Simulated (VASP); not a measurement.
# Si32W (a cell with a defect) in VASP: notebook

The runs below take Si32W (a cell with a defect) through single point, with PBE, LDA.

Program: VASP 6.6.1. These are calculated values, not measurements. Logs are shortened: lines on timing, memory, paths and dates and some standing lists are left out, and cuts for length are marked.

### Step 1. The cell of the first run

The cell holds a defect, 33 atoms: a = 9.474 Å, b = 9.474 Å, c = 9.474 Å, α = 109.47°, β = 109.47°, γ = 109.47°.

### Step 2. Single point, PBE

INCAR reads:

```
SYSTEM = Si32W
PREC = Accurate
ENCUT = 400
EDIFF = 1E-6
ISMEAR = -1
SIGMA = 0.01
LREAL = Auto
LASPH = .TRUE.
NELM = 120
ALGO = Normal
ISIF = 2
LWAVE = .FALSE.
LCHARG = .TRUE.
GGA = PE
LELF = .TRUE.
LVHAR = .TRUE.
NBANDS = 93
GGA_COMPAT = .FALSE.
```

KPOINTS reads:

```
Automatic mesh
0
G
  1 1 1
  0 0 0
```

POSCAR reads:

```
Si32W
1.0
   -5.4697269702      5.4697269702      5.4697269702
    5.4697269702     -5.4697269702      5.4697269702
    5.4697269702      5.4697269702     -5.4697269702
Si W
32 1
Direct
    0.0018729765      0.0000564342      0.2497667382
   -0.0005160745      0.2485262288     -0.0010894314
   -0.0004806094      0.4989207095      0.7486335742
    0.0019466340      0.7496468274      0.5000498730
    0.2504637062      0.0001560511      0.0013538253
    0.2521499718      0.2504448659      0.7503777436
    0.2503899941      0.5012440277      0.5000628514
    0.2409110586      0.7402941231      0.2402110559
    0.5005055550      0.0000163347      0.7598290823
    0.5006695238      0.2599165521      0.5001174497
    0.5007250907      0.5013903862      0.2497134295
    0.5007633034      0.7498225213      0.0012949606
    0.7605730481      0.0001538152      0.5002466905
    0.7510540654      0.2504492472      0.2517599581
    0.7490682479      0.4988040611     -0.0011874456
    0.7510465049      0.7515972445      0.7503321130
    0.0063079283     -0.0000313840      0.5000874298
    0.0006640332      0.2500443555      0.2501151931
   -0.0050035965      0.4944082467     -0.0055166349
    0.0007909963      0.7501177302      0.7501393773
    0.2500844185      0.0001521784      0.2494773635
    0.2507028667      0.2501178799      0.0000911307
    0.2507196657      0.5001754911      0.7501123004
    0.2501478920      0.7494013859      0.5000909365
    0.5008038201      0.0002033993      0.0058275509
    0.5005522549      0.2506970792      0.7505916574
    0.5006953232      0.5057230347      0.4999979592
    0.5006489170      0.7495326857      0.2494082644
    0.7512840446      0.0001158519      0.7507438038
    0.7514005054      0.2506707358      0.5002175091
    0.7506624575      0.5000541950      0.2500779486
    0.7506972346      0.7500470968      0.0000074180
    0.5006602194      0.0000781451      0.5000863355
```

Potentials or basis: VASP PAW PBE potentials, release 64 (Si, W_sv).

Launch:

```sh
$ cat potpaw_PBE.64/Si/POTCAR potpaw_PBE.64/W_sv/POTCAR > POTCAR
$ mpirun -np 1 vasp_gam > vasp.out
```

OUTCAR:

```text
SYSTEM = Si32W
   PREC = Accurate
   ENCUT = 400
   EDIFF = 1E-6
   ISMEAR = -1
   LREAL = Auto
   LASPH = .TRUE.
   NELM = 120
   ISIF = 2
   GGA = PE

 ion  position               nearest neighbor table
   1  0.002  0.000  0.250-  21 2.35  17 2.36  18 2.37  32 2.37
   2  0.999  0.249  0.999-  29 2.35  19 2.36  22 2.37  18 2.37
   3  1.000  0.499  0.749-  30 2.35  19 2.36  20 2.37  23 2.37
   4  0.002  0.750  0.500-  24 2.35  17 2.36  31 2.37  20 2.37
   5  0.250  0.000  0.001-  21 2.35  25 2.36  22 2.37  20 2.37
   6  0.252  0.250  0.750-  26 2.35  17 2.36  23 2.37  22 2.37
   7  0.250  0.501  0.500-  24 2.35  27 2.36  18 2.37  23 2.37
   8  0.241  0.740  0.240-  19 2.33  28 2.40  21 2.41  24 2.41  33 2.46
   9  0.501  0.000  0.760-  25 2.33  24 2.40  26 2.41  29 2.41  33 2.46
  10  0.501  0.260  0.500-  27 2.33  26 2.40  21 2.40  30 2.41  33 2.46
  11  0.501  0.501  0.250-  28 2.35  27 2.36  31 2.37  22 2.37
  12  0.501  0.750  0.001-  28 2.35  25 2.36  32 2.37  23 2.37
  13  0.761  0.000  0.500-  17 2.33  30 2.40  29 2.40  28 2.41  33 2.46
  14  0.751  0.250  0.252-  30 2.35  25 2.36  18 2.37  31 2.37
  15  0.749  0.499  0.999-  26 2.35  19 2.36  32 2.37  31 2.37
  16  0.751  0.752  0.750-  29 2.35  27 2.36  20 2.37  32 2.37
  17  0.006  1.000  0.500-  13 2.33   4 2.36   6 2.36   1 2.36
  18  0.001  0.250  0.250-   1 2.37   7 2.37  14 2.37   2 2.37
  19  0.995  0.494  0.994-   8 2.33  15 2.36   2 2.36   3 2.36
  20  0.001  0.750  0.750-   3 2.37  16 2.37   5 2.37   4 2.37
  21  0.250  0.000  0.249-   5 2.35   1 2.35  10 2.40   8 2.41  33 2.74
  22  0.251  0.250  0.000-   2 2.37   5 2.37   6 2.37  11 2.37
  23  0.251  0.500  0.750-   3 2.37  12 2.37   7 2.37   6 2.37
  24  0.250  0.749  0.500-   7 2.35   4 2.35   9 2.40   8 2.41  33 2.74
  25  0.501  0.000  0.006-   9 2.33  14 2.36   5 2.36  12 2.36
  26  0.501  0.251  0.751-   6 2.35  15 2.35  10 2.40   9 2.41  33 2.74
  27  0.501  0.506  0.500-  10 2.33   7 2.36  11 2.36  16 2.36
  28  0.501  0.750  0.249-  12 2.35  11 2.35   8 2.40  13 2.41  33 2.74
  29  0.751  0.000  0.751-   2 2.35  16 2.35  13 2.40   9 2.41  33 2.74
  30  0.751  0.251  0.500-   3 2.35  14 2.35  13 2.40  10 2.41  33 2.74
  31  0.751  0.500  0.250-  11 2.37   4 2.37  14 2.37  15 2.37
  32  0.751  0.750  0.000-  12 2.37  15 2.37  16 2.37   1 2.37
  33  0.501  0.000  0.500-   8 2.46   9 2.46  10 2.46  13 2.46  24 2.74  30 2.74  28 2.74  26 2.74
                            29 2.74  21 2.74

  LATTYP: Found a body centered cubic cell.
 ALAT       =    10.9394539404

  Lattice vectors:

 A1 = (  -5.4697269702,   5.4697269702,   5.4697269702)
 A2 = (   5.4697269702,  -5.4697269702,   5.4697269702)
 A3 = (   5.4697269702,   5.4697269702,  -5.4697269702)

Analysis of symmetry for initial positions (statically):
=====================================================================
 Subroutine PRICEL returns:
 Original cell was already a primitive cell.

 Routine SETGRP: Setting up the symmetry group for a
 body centered cubic supercell.

 Subroutine GETGRP returns: Found  1 space group operations
 (whereof  1 operations were pure point group operations)
 out of a pool of 48 trial point group operations.

The static configuration has the point symmetry C_1 .

Analysis of symmetry for dynamics (positions and initial velocities):
=====================================================================
 Subroutine PRICEL returns:
 Original cell was already a primitive cell.

 Routine SETGRP: Setting up the symmetry group for a
 body centered cubic supercell.

 Subroutine GETGRP returns: Found  1 space group operations
 (whereof  1 operations were pure point group operations)
 out of a pool of 48 trial point group operations.

The dynamic configuration has the point symmetry C_1 .

 Subroutine INISYM returns: Found  1 space group operations
 (whereof  1 operations are pure point group operations),
 and found     1 'primitive' translations

----------------------------------------------------------------------------------------

                                     Primitive cell

  volume of cell :     654.5713

  direct lattice vectors                    reciprocal lattice vectors
    -5.469726970  5.469726970  5.469726970     0.000000000  0.091412241  0.091412241
     5.469726970 -5.469726970  5.469726970     0.091412241  0.000000000  0.091412241
     5.469726970  5.469726970 -5.469726970     0.091412241  0.091412241  0.000000000

  length of vectors
     9.473845016  9.473845016  9.473845016     0.129276431  0.129276431  0.129276431

  position of ions in fractional coordinates (direct lattice)
     0.001872977  0.000056434  0.249766738
     0.999483926  0.248526229  0.998910569
     0.999519391  0.498920709  0.748633574
     0.001946634  0.749646827  0.500049873
     0.250463706  0.000156051  0.001353825
     0.252149972  0.250444866  0.750377744
[... 25 lines left out ...]
     0.750697235  0.750047097  0.000007418
     0.500660219  0.000078145  0.500086336

  ion indices of the primitive-cell ions
   primitive index   ion index
                 1           1
                 2           2
                 3           3
                 4           4
                 5           5
                 6           6
[... 25 lines left out ...]
                32          32
                33          33

----------------------------------------------------------------------------------------

 KPOINTS: Automatic mesh

Automatic generation of k-mesh.
 Grid dimensions read from file:
 generate k-points for:    1    1    1

 Generating k-lattice:

  Cartesian coordinates                     Fractional coordinates (reciprocal lattice)
     0.000000000  0.091412241  0.091412241     1.000000000  0.000000000  0.000000000
     0.091412241  0.000000000  0.091412241     0.000000000  1.000000000  0.000000000
     0.091412241  0.091412241  0.000000000     0.000000000  0.000000000  1.000000000

  Length of vectors
     0.129276431  0.129276431  0.129276431

  Shift w.r.t. Gamma in fractional coordinates (k-lattice)
     0.000000000  0.000000000  0.000000000

 Subroutine IBZKPT returns following result:
 ===========================================

 Found      1 irreducible k-points:

 Following reciprocal coordinates:
            Coordinates               Weight
  0.000000  0.000000  0.000000      1.000000
   k-points           NKPTS =      1   k-points in BZ     NKDIM =      1   number of bands    NBANDS=     93
   number of dos      NEDOS =    301   number of ions     NIONS =     33
   total plane-waves  NPLWV = 262144
   dimension x,y,z NGX =    64 NGY =   64 NGZ =   64
   dimension x,y,z NGXF=   128 NGYF=  128 NGZF=  128
   ions per type =              32   1
   NGX,Y,Z   is equivalent  to a cutoff of  11.23, 11.23, 11.23 a.u.
   NGXF,Y,Z  is equivalent  to a cutoff of  22.46, 22.46, 22.46 a.u.
 SYSTEM =  Si32W
   PREC   = accura    normal or accurate (medium, high low for compatibility)
   ISTART =      0    job   : 0-new  1-cont  2-samecut
   ICHARG =      2    charge: 1-file 2-atom 10-const
   ISPIN  =      1    spin polarized calculation?
   LNONCOLLINEAR =      F non collinear calculations
   LSORBIT =      F    spin-orbit coupling
   LASPH  =      T    aspherical Exc in radial PAW
   ENCUT  =  400.0 eV  29.40 Ry    5.42 a.u.  15.45 15.45 15.45*2*pi/ulx,y,z
   NELM   =    120;   NELMIN=  2; NELMDL= -5     # of ELM steps
   EDIFF  = 0.1E-05   stopping-criterion for ELM
   LREAL  =      T    real-space projection
   EDIFFG = 0.1E-04   stopping-criterion for IOM
   NSW    =      0    number of steps for IOM
   IBRION =     -1    ionic relax: 0-MD 1-quasi-New 2-CG
   NFREE  =      0    steps in history (QN), initial steepest desc. (CG)
   ISIF   =      2    stress and relaxation
   ISYM   =      2    0-nonsym 1-usesym 2-fastsym
   POTIM  = 0.5000    time-step for ionic-motion
   TEBEG  =    0.0;   TEEND  =   0.0 temperature during run
   PSTRESS=    0.0 pullay stress
   NELECT =     142.0000    total number of electrons
   NUPDOWN=      -1.0000    fix difference up-down
   EMIN   =  10.00;   EMAX   =-10.00  energy-range for DOS
   EFERMI =   0.00;   METHOD = LEGACY
   ISMEAR =    -1;   SIGMA  =   0.01  broadening in eV -4-tet -1-fermi 0-gaus
   EFERMI_NEDOS =   21; number of points for ismear=-14 and -15
   IALGO  =     38    algorithm
   IMIX   =      4    mixing-type and parameters
     AMIX     =   0.40;   BMIX     =  1.00
     AMIX_MAG =   1.60;   BMIX_MAG =  1.00
  volume/ion in A,a.u.               =      19.84       133.86
  Fermi-wavevector in a.u.,A,eV,Ry     =   0.983676  1.858878 13.165242  0.967618
  Thomas-Fermi vector in A             =   2.114852
   LORBIT       =      0    0 simple, 1 ext, 2 COOP (PROOUT), +10 PAW based schemes
   GGA     = PE    functional components
   LHFCALC =     F    Hartree Fock is set to
   AEXX    =    0.0000 exact exchange contribution
   IVDW    =     0    specifies the selected vdW correction
   LEPSILON=     F    determine dielectric tensor
   LRPA    =     F    only Hartree local field effects (RPA)
 non-spin polarized calculation
  energy-cutoff  :      400.00
  volume of cell :      654.57
 maximum number of plane-waves:      5997
 NGX is ok and might be reduce to    64
   NGX = 31   NGY = 31   NGZ = 31

 number of electron     141.9999979 magnetization

 Free energy of the ion-electron system (eV)
  ---------------------------------------------------
  ext. energy  EPLUGINS =         0.00000000
  ---------------------------------------------------
  free energy    TOTEN  =      -180.61018522 eV

  energy without entropy =     -180.61018494  energy(sigma->0) =     -180.61018508

 E-fermi :   6.2383     XC(G=0):  -9.5292

 val. band max:        6.0809956549   @ k =   0.0000   0.0000   0.0000
 cond. band min:       6.3849704511   @ k =   0.0000   0.0000   0.0000
 fundamental gap:      0.3039747961
 Fermi energy:         6.2383303046

 k-point     1 :       0.0000    0.0000    0.0000
  band No.  band energies     occupation
      1     -67.7708      2.00000
      2     -32.0905      2.00000
      3     -32.0904      2.00000
      4     -32.0903      2.00000
      5      -6.0628      2.00000
      6      -4.3503      2.00000
[... 75 lines left out ...]
     82       8.2047      0.00000
     83       8.2050      0.00000
 [bands above 83 left out]

------------------------ aborting loop because EDIFF is reached ----------------------------------------

  FORCE on cell =-STRESS in cart. coord.  units (eV):
  Direction    XX          YY          ZZ          XY          YZ          ZX
  --------------------------------------------------------------------------------------
  -------------------------------------------------------------------------------------
  Total        1.4329126      1.4341664      1.4324014      0.0019689     -0.0015704      0.0017246
  in kB        3.5073035      3.5103725      3.5060521      0.0048193     -0.0038439      0.0042213
  external PRESSURE =       3.5079094 kB  Pullay stress =       0.0000000 kB

 VOLUME and BASIS-vectors are now :
 -----------------------------------------------------------------------------
  energy-cutoff  :      400.00
  volume of cell :      654.57
      direct lattice vectors                 reciprocal lattice vectors
    -5.469726970  5.469726970  5.469726970     0.000000000  0.091412241  0.091412241
     5.469726970 -5.469726970  5.469726970     0.091412241  0.000000000  0.091412241
     5.469726970  5.469726970 -5.469726970     0.091412241  0.091412241  0.000000000

 POSITION                                       TOTAL-FORCE (eV/Angst)
 -----------------------------------------------------------------------------------
      1.35622      1.37609     -1.35560         0.264132     -0.063151     -0.268228
      1.35623      9.57130      1.36251         0.265640      0.062779      0.263988
      1.35668      6.83296      4.10124         0.265525      0.265030      0.061817
      6.82485     -1.35458      1.37587         0.267842     -0.265677     -0.063459
     -1.36171      1.37652      1.36342        -0.264568     -0.064050      0.263576
      4.09503      4.11369     -1.35530         0.063952     -0.265348     -0.269447
[... 25 lines left out ...]
     -0.00352      0.00360      8.20862        -0.000246      0.003025      0.001436
     -0.00271      5.47338      0.00357         0.003576     -0.004540     -0.002019
 -----------------------------------------------------------------------------------
    total drift:                               -0.010712      0.012021      0.012644

  FREE ENERGIE OF THE ION-ELECTRON SYSTEM (eV)
  ---------------------------------------------------
  free  energy   TOTEN  =      -180.6101852228 eV

  energy  without entropy=     -180.6101849449  energy(sigma->0) =     -180.61018508
```

It took 92 s on 1 thread of Intel Xeon Platinum 8259CL at 2.50GHz (Skylake/Cascade Lake), shared host; peak memory 0.51 GiB.

What came out:

- Free energy: -180.6102 eV
- Pressure: 0.4 GPa
- Largest force: 0.384 eV/Å

Forces on the atoms (eV/Å):
```
Si   0.264 -0.063 -0.268
Si   0.266  0.063  0.264
Si   0.266  0.265  0.062
Si   0.268 -0.266 -0.063
Si  -0.265 -0.064  0.264
Si   0.064 -0.265 -0.269
Si  -0.265  0.265 -0.064
Si  -0.163 -0.169 -0.170
Si   0.166  0.171 -0.161
Si   0.164 -0.166  0.168
Si  -0.061  0.265 -0.268
Si  -0.063 -0.265  0.267
Si  -0.172  0.165  0.166
Si  -0.264 -0.266  0.065
Si   0.062  0.266  0.262
Si  -0.261  0.062 -0.264
Si   0.073 -0.076 -0.071
Si   0.000  0.000  0.003
Si   0.072  0.073  0.074
Si  -0.001 -0.002  0.002
Si  -0.001  0.141 -0.001
Si  -0.002  0.002  0.002
Si  -0.002  0.001  0.000
Si  -0.001 -0.002  0.139
Si  -0.075 -0.074  0.070
Si  -0.138  0.003  0.000
Si  -0.074  0.075 -0.070
Si   0.139  0.003  0.002
Si   0.001 -0.138 -0.005
Si   0.002 -0.001 -0.138
Si  -0.002  0.001  0.003
Si   0.000  0.003  0.001
W    0.004 -0.005 -0.002
```

Levels at points of the mesh, in eV from the Fermi level:
| k point | band 67 | band 68 | band 69 | band 70 | band 71 | band 72 | band 73 | band 74 | band 75 | band 76 |
| --- | --- | --- | --- | --- | --- | --- | --- | --- | --- | --- |
| (0.00, 0.00, 0.00) | -1.01 | -1.01 | -0.16 | -0.16 | -0.16 | 0.15 | 0.23 | 0.23 | 1.14 | 1.14 |

Caveat: the k points lie up to 0.81 Å⁻¹ apart; spin-orbit coupling is left out, which moves the levels of the heavy elements.

### Step 3. Single point, PBE

INCAR reads:

```
SYSTEM = Si32W
PREC     = Accurate       ! precision mode
ENCUT    = 400            ! plane-wave cutoff, eV
EDIFF    = 1E-6           ! SCF threshold, eV
ISMEAR   = 0              ! smearing method
SIGMA    = 0.01           ! smearing width, eV
LREAL    = Auto         
LASPH    = .TRUE.         ! aspherical terms in the spheres
NELM     = 120            ! most SCF steps
ALGO     = Normal         ! electronic algorithm
ISIF     = 2              ! what is computed and relaxed
LWAVE    = .FALSE.        ! write WAVECAR
LCHARG   = .TRUE.         ! write CHGCAR
GGA      = PE             ! functional
LELF     = .TRUE.         ! ELF
LVHAR    = .TRUE.       
NBANDS   = 93             ! bands
GGA_COMPAT= .FALSE.
```

KPOINTS reads:

```
Automatic mesh
0
Gamma
  1 1 1
  0.25 0.25 0.25
```

POSCAR, as its differences from that of step 2:

```diff
@@ -2,5 +2,5 @@
 1.0
-   -5.4697269702      5.4697269702      5.4697269702
-    5.4697269702     -5.4697269702      5.4697269702
-    5.4697269702      5.4697269702     -5.4697269702
+   -5.4697269700      5.4697269700      5.4697269700
+    5.4697269700     -5.4697269700      5.4697269700
+    5.4697269700      5.4697269700     -5.4697269700
 Si W
```

Potentials or basis: VASP PAW PBE potentials, release 64 (Si, W_sv).

Launch:

```sh
$ cat potpaw_PBE.64/Si/POTCAR potpaw_PBE.64/W_sv/POTCAR > POTCAR
$ mpirun -np 1 vasp_std > vasp.out
```

Run time: 2.4 min. Hardware: 1 thread of Intel Xeon Platinum 8259CL at 2.50GHz (Skylake/Cascade Lake), shared host; peak memory 0.55 GiB.

It converged, with:

```yaml
Free_energy: -180.9245 eV
Pressure: 0.6 GPa
Largest_force: 0.007 eV/Å
Band_gap_on_the_k_mesh: 0.68 eV
```

Forces in eV/Å, atoms in the order of the input:
```
Si  -0.001  0.001 -0.002
Si   0.000 -0.001 -0.001
Si  -0.002  0.000 -0.002
Si   0.004  0.000  0.000
Si   0.001 -0.001 -0.002
Si   0.000  0.000 -0.003
Si   0.002 -0.001  0.000
Si  -0.001 -0.004 -0.004
Si   0.001  0.006  0.002
Si   0.000 -0.003  0.004
Si   0.002 -0.001 -0.003
Si   0.001  0.000  0.000
Si  -0.007  0.001  0.002
Si   0.001  0.000  0.001
Si  -0.001 -0.001 -0.003
Si   0.005 -0.001  0.001
Si   0.001 -0.004  0.001
Si   0.000  0.001  0.002
Si   0.001  0.001  0.003
Si  -0.001 -0.002  0.002
Si  -0.001 -0.001 -0.001
Si  -0.001  0.001  0.002
Si  -0.002  0.002 -0.001
Si   0.001 -0.002 -0.003
Si  -0.003 -0.002 -0.001
Si   0.004  0.004  0.000
Si  -0.001  0.003  0.001
Si  -0.003  0.004  0.001
Si  -0.001  0.004 -0.004
Si   0.003 -0.002  0.004
Si  -0.002  0.001  0.003
Si   0.000  0.002  0.001
W    0.004 -0.005 -0.003
```

Levels at points of the mesh, in eV from the valence-band top:
```csv
k point,band 67,band 68,band 69,band 70,band 71,band 72,band 73,band 74,band 75,band 76
"(0.25, 0.25, 0.25)",-0.94,-0.94,0.00,0.00,0.00,0.68,0.68,0.98,1.29,1.29
```

Caveat: the k points lie up to 0.81 Å⁻¹ apart; spin-orbit coupling is left out, which moves the levels of the heavy elements.

(Part 1 of 3 ends here.)
